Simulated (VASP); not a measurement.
# GaAs: formation energy of Al on the Ga site, part 2 of 5

Wanted: what Al on the Ga site costs in GaAs and how the lattice relaxes round it. The start is a cell from a database of measured crystal structures.

VASP 6.6.1, plane waves and PAW; the level of theory is named at each step.

So far. Step 2 (Relaxing the host crystal): The run ended after 3 ionic steps, 0.002 eV below its first step, once forces and stress met EDIFFG = -0.02.

**3. The perfect supercell**

Level of this step: PBEsol; plane waves and PAW (As, Ga) (VASP).

System of this step: GaAs. The cell holds 54 atoms: 27 As and 27 Ga. Cell: a = 12.053 Å, b = 12.053 Å, c = 12.053 Å, α = 60.0°, β = 60.0°, γ = 60.0°. It derives from GaAs.

The same cell, mesh and cutoff without the defect give the energy to subtract and, in a gapped host, the band edges to count from, so that most errors cancel.

INCAR reads:

```
SYSTEM = GaAs
PREC = Normal
ENCUT = 300
EDIFF = 1E-05
NELM = 120
ISMEAR = 0
SIGMA = 0.05
LREAL = Auto
ALGO = Fast
GGA = PS
NBANDS = 152
LORBIT = 11
LWAVE = .FALSE.
LCHARG = .FALSE.
KPAR = 4
NCORE = 2
LASPH = .TRUE.
```

POSCAR reads:

```
GaAs
1.0
    0.0000000000      8.5226885337      8.5226885337
    8.5226885337      0.0000000000      8.5226885337
    8.5226885337      8.5226885337      0.0000000000
As Ga
27 27
Direct
    0.2500000000      0.2500000000      0.2500000000
    0.2500000000      0.2500000000      0.5833333333
    0.2500000000      0.2500000000      0.9166666667
    0.2500000000      0.5833333333      0.2500000000
    0.2500000000      0.5833333333      0.5833333333
    0.2500000000      0.5833333333      0.9166666667
    0.2500000000      0.9166666667      0.2500000000
    0.2500000000      0.9166666667      0.5833333333
    0.2500000000      0.9166666667      0.9166666667
    0.5833333333      0.2500000000      0.2500000000
    0.5833333333      0.2500000000      0.5833333333
    0.5833333333      0.2500000000      0.9166666667
    0.5833333333      0.5833333333      0.2500000000
    0.5833333333      0.5833333333      0.5833333333
    0.5833333333      0.5833333333      0.9166666667
    0.5833333333      0.9166666667      0.2500000000
    0.5833333333      0.9166666667      0.5833333333
    0.5833333333      0.9166666667      0.9166666667
    0.9166666667      0.2500000000      0.2500000000
    0.9166666667      0.2500000000      0.5833333333
    0.9166666667      0.2500000000      0.9166666667
    0.9166666667      0.5833333333      0.2500000000
    0.9166666667      0.5833333333      0.5833333333
    0.9166666667      0.5833333333      0.9166666667
    0.9166666667      0.9166666667      0.2500000000
    0.9166666667      0.9166666667      0.5833333333
    0.9166666667      0.9166666667      0.9166666667
    0.0000000000      0.0000000000      0.0000000000
    0.0000000000      0.0000000000      0.3333333333
    0.0000000000      0.0000000000      0.6666666667
    0.0000000000      0.3333333333      0.0000000000
    0.0000000000      0.3333333333      0.3333333333
    0.0000000000      0.3333333333      0.6666666667
    0.0000000000      0.6666666667      0.0000000000
    0.0000000000      0.6666666667      0.3333333333
    0.0000000000      0.6666666667      0.6666666667
    0.3333333333      0.0000000000      0.0000000000
    0.3333333333      0.0000000000      0.3333333333
    0.3333333333      0.0000000000      0.6666666667
    0.3333333333      0.3333333333      0.0000000000
    0.3333333333      0.3333333333      0.3333333333
    0.3333333333      0.3333333333      0.6666666667
    0.3333333333      0.6666666667      0.0000000000
    0.3333333333      0.6666666667      0.3333333333
    0.3333333333      0.6666666667      0.6666666667
    0.6666666667      0.0000000000      0.0000000000
    0.6666666667      0.0000000000      0.3333333333
    0.6666666667      0.0000000000      0.6666666667
    0.6666666667      0.3333333333      0.0000000000
    0.6666666667      0.3333333333      0.3333333333
    0.6666666667      0.3333333333      0.6666666667
    0.6666666667      0.6666666667      0.0000000000
    0.6666666667      0.6666666667      0.3333333333
    0.6666666667      0.6666666667      0.6666666667
```

KPOINTS reads:

```
Automatic mesh
0
Gamma
2 2 2
0 0 0
```

The projector-augmented-wave data sets are As and Ga (PBE family, release 64).

Started as:

```sh
> mpirun -np 8 vasp_std
```

Output:

```text
[banner, memory and clock lines left out]
running    8 mpi-ranks, on    1 nodes
 distrk:  each k-point on    2 cores,    4 groups
 distr:  one band on    2 cores,    1 groups

 POSCAR found type information on POSCAR AsGa
 POSCAR found :  2 types and      54 ions
 [... a notice as in an earlier step ...]

 LDA part: xc-table for (Slater+PW92), standard interpolation
 POSCAR, INCAR and KPOINTS ok, starting setup
 FFT: planning ... GRIDC
 FFT: planning ... GRID_SOFT
 FFT: planning ... GRID
 WAVECAR not read
 entering main loop
       N       E                     dE             d eps       ncg     rms          rms(c)
DAV:   1     0.621075867277E+03    0.62108E+03   -0.57777E+04   912   0.752E+02
DAV:   2    -0.184028644429E+03   -0.80510E+03   -0.76762E+03  1104   0.151E+02
DAV:   3    -0.248530972458E+03   -0.64502E+02   -0.63636E+02  1136   0.434E+01
DAV:   4    -0.249795552072E+03   -0.12646E+01   -0.12562E+01  1096   0.637E+00
DAV:   5    -0.249822670568E+03   -0.27118E-01   -0.27045E-01  1120   0.836E-01    0.201E+01
RMM:   6    -0.245600766713E+03    0.42219E+01   -0.45218E+00   920   0.297E+00    0.117E+01
RMM:   7    -0.244544863422E+03    0.10559E+01   -0.66666E+00   968   0.356E+00    0.223E+00
RMM:   8    -0.244449430989E+03    0.95432E-01   -0.96956E-01   952   0.174E+00    0.665E-01
RMM:   9    -0.244430830805E+03    0.18600E-01   -0.11043E-01  1082   0.556E-01    0.249E-01
RMM:  10    -0.244433085363E+03   -0.22546E-02   -0.18551E-02  1096   0.235E-01    0.143E-01
RMM:  11    -0.244432291155E+03    0.79421E-03   -0.50042E-03  1076   0.121E-01    0.758E-02
RMM:  12    -0.244432364075E+03   -0.72920E-04   -0.66295E-04  1125   0.471E-02    0.696E-02
RMM:  13    -0.244432247806E+03    0.11627E-03   -0.22924E-04  1091   0.254E-02    0.123E-02
RMM:  14    -0.244432253603E+03   -0.57970E-05   -0.11741E-04  1123   0.158E-02    0.521E-03
RMM:  15    -0.244432254288E+03   -0.68570E-06   -0.13819E-05   729   0.691E-03
   1 F= -.24443225E+03 E0= -.24443225E+03  d E =-.128464E-08
```

The job ended after 66 s (8 MPI ranks of AMD EPYC 7R43, shared host; peak memory 2.5 GiB).

From OUTCAR (step 3):

```text
  LATTYP: Found a face centered cubic cell.
 ALAT       =    17.0453770674

The static configuration has the point symmetry T_d .

 Found      3 irreducible k-points:

   k-points           NKPTS =      3   k-points in BZ     NKDIM =      3   number of bands    NBANDS=    152

   dimension x,y,z NGX =    54 NGY =   54 NGZ =   54
   dimension x,y,z NGXF=   108 NGYF=  108 NGZF=  108

   ENCUT  =  300.0 eV  22.05 Ry    4.70 a.u.  17.02 17.02 17.02*2*pi/ulx,y,z

   NELECT =     216.0000    total number of electrons

 E-fermi :   2.7139

 k-point     1 :       0.0000    0.0000    0.0000
  band No.  band energies     occupation
    ...
    104       1.6006      2.00000
    105       1.6006      2.00000
    106       2.5101      2.00000
    107       2.5101      2.00000
    108       2.5101      2.00000
    109       2.9109      0.00000
    110       3.6534      0.00000
    111       3.6534      0.00000
    112       3.6534      0.00000
    113       3.6534      0.00000
    ...

 k-point     2 :       0.5000    0.0000    0.0000
  band No.  band energies     occupation
    ...
    104       1.3902      2.00000
    105       2.1361      2.00000
    106       2.1361      2.00000
    107       2.1361      2.00000
    108       2.1361      2.00000
    109       3.4352      0.00000
    110       4.0708      0.00000
    111       4.0708      0.00000
    112       4.2926      0.00000
    113       4.2926      0.00000
    ...

  Total       -0.0502209     -0.0502209     -0.0502209      0.0000000      0.0000000      0.0000000
  in kB       -0.0649883     -0.0649883     -0.0649883      0.0000000      0.0000000      0.0000000
  external PRESSURE =      -0.0649883 kB  Pullay stress =       0.0000000 kB

  energy-cutoff  :      300.00
  volume of cell :     1238.11
      direct lattice vectors                 reciprocal lattice vectors
     0.000000000  8.522688534  8.522688534    -0.058666933  0.058666933  0.058666933
     8.522688534  0.000000000  8.522688534     0.058666933 -0.058666933  0.058666933
     8.522688534  8.522688534  0.000000000     0.058666933  0.058666933 -0.058666933

 POSITION                                       TOTAL-FORCE (eV/Angst)
 -----------------------------------------------------------------------------------
      4.26134      4.26134      4.26134         0.000000      0.000000      0.000000
      7.10224      7.10224      4.26134         0.000000      0.000000      0.000000
      9.94314      9.94314      4.26134         0.000000      0.000000      0.000000
      7.10224      4.26134      7.10224         0.000000      0.000000      0.000000
      9.94314      7.10224      7.10224         0.000000      0.000000      0.000000
     12.78403      9.94314      7.10224         0.000000      0.000000      0.000000
      9.94314      4.26134      9.94314         0.000000      0.000000      0.000000
     12.78403      7.10224      9.94314         0.000000      0.000000      0.000000
     15.62493      9.94314      9.94314         0.000000      0.000000      0.000000
      4.26134      7.10224      7.10224         0.000000      0.000000      0.000000
      7.10224      9.94314      7.10224         0.000000      0.000000      0.000000
      9.94314     12.78403      7.10224         0.000000      0.000000      0.000000
      7.10224      7.10224      9.94314         0.000000      0.000000      0.000000
      9.94314      9.94314      9.94314         0.000000      0.000000      0.000000
     12.78403     12.78403      9.94314         0.000000      0.000000      0.000000
      9.94314      7.10224     12.78403         0.000000      0.000000      0.000000
     12.78403      9.94314     12.78403         0.000000      0.000000      0.000000
     15.62493     12.78403     12.78403         0.000000      0.000000      0.000000
      4.26134      9.94314      9.94314         0.000000      0.000000      0.000000
      7.10224     12.78403      9.94314         0.000000      0.000000      0.000000
      9.94314     15.62493      9.94314         0.000000      0.000000      0.000000
      7.10224      9.94314     12.78403         0.000000      0.000000      0.000000
      9.94314     12.78403     12.78403         0.000000      0.000000      0.000000
     12.78403     15.62493     12.78403         0.000000      0.000000      0.000000
      9.94314      9.94314     15.62493         0.000000      0.000000      0.000000
     12.78403     12.78403     15.62493         0.000000      0.000000      0.000000
     15.62493     15.62493     15.62493         0.000000      0.000000      0.000000
      0.00000      0.00000      0.00000        -0.000000     -0.000000     -0.000000
      2.84090      2.84090      0.00000         0.000000     -0.000000     -0.000000
      5.68179      5.68179      0.00000        -0.000000     -0.000000     -0.000000
      2.84090      0.00000      2.84090        -0.000000     -0.000000     -0.000000
      5.68179      2.84090      2.84090        -0.000000     -0.000000     -0.000000
      8.52269      5.68179      2.84090        -0.000000     -0.000000     -0.000000
      5.68179      0.00000      5.68179        -0.000000     -0.000000     -0.000000
      8.52269      2.84090      5.68179        -0.000000     -0.000000     -0.000000
     11.36358      5.68179      5.68179        -0.000000     -0.000000     -0.000000
      0.00000      2.84090      2.84090        -0.000000     -0.000000     -0.000000
      2.84090      5.68179      2.84090         0.000000     -0.000000     -0.000000
[...]
-----------------------------------------------------------------------------------
    total drift:                                0.000000      0.000000     -0.000016

  FREE ENERGIE OF THE ION-ELECTRON SYSTEM (eV)
  ---------------------------------------------------
  free  energy   TOTEN  =      -244.4322542882 eV

  energy  without entropy=     -244.4322542869  energy(sigma->0) =     -244.43225429

 total charge
# of ion       s       p       d       tot
------------------------------------------
    1        1.212   1.589   0.027   2.829
    2        1.212   1.589   0.027   2.829
    3        1.212   1.589   0.027   2.829
    4        1.212   1.589   0.027   2.829
    5        1.212   1.589   0.027   2.829
    6        1.212   1.589   0.027   2.829
    7        1.212   1.589   0.027   2.829
    8        1.212   1.589   0.027   2.829
    9        1.212   1.589   0.027   2.829
   10        1.212   1.589   0.027   2.829
   11        1.212   1.589   0.027   2.829
   12        1.212   1.589   0.027   2.829
   13        1.212   1.589   0.027   2.829
   14        1.212   1.589   0.027   2.829
   15        1.212   1.589   0.027   2.829
   16        1.212   1.589   0.027   2.829
   17        1.212   1.589   0.027   2.829
   18        1.212   1.589   0.027   2.829
   19        1.212   1.589   0.027   2.829
   20        1.212   1.589   0.027   2.829
   21        1.212   1.589   0.027   2.829
   22        1.212   1.589   0.027   2.829
   23        1.212   1.589   0.027   2.829
   24        1.212   1.589   0.027   2.829
   25        1.212   1.589   0.027   2.829
   26        1.212   1.589   0.027   2.829
   27        1.212   1.589   0.027   2.829
   28        1.090   1.189   0.134   2.414
   29        1.090   1.189   0.134   2.414
   30        1.090   1.189   0.134   2.414
   31        1.090   1.189   0.134   2.414
   32        1.090   1.189   0.134   2.414
   33        1.090   1.189   0.134   2.414
   34        1.090   1.189   0.134   2.414
   35        1.090   1.189   0.134   2.414
   36        1.090   1.189   0.134   2.414
   37        1.090   1.189   0.134   2.414
[...]
--------------------------------------------------
tot         62.162  75.016   4.362 141.540

[... 1 part as in an earlier step ...]

[... 4 further parts left out ...]
```

This step gave:

```yaml
electronic_cycles: 15
electrons: 216
free_energy_toten: -244.4323 eV
fermi_energy: 2.714 eV
gap_on_the_k_mesh: 0.4008 eV
```

No direct gap is given, since this cell folds other wave vectors onto the zone centre.

The perfect cell has a gap of 0.40 eV on this mesh, with its valence-band top at 2.510 eV, and only the neutral defect is run.

(Continued in part 3 of 5.)

[Lines on the potential files, build, host, timing and source positions are cut from VASP's logs without a mark.]

[Logs are printed without paths, hosts, clocks, repeated set-up lines and the standing remarks that a program may print on its own settings, such as how far it seeks lower states.]

[Hosts, paths, dates, database ids (printed as entryN), source tags and the programs' standing remarks are cut or masked in the printed files.]

[In band tables of VASP the shares of atoms and orbitals are scaled to a sum of 1 inside the atoms' spheres.]

[Runs that stopped without an error message from VASP are left out.]
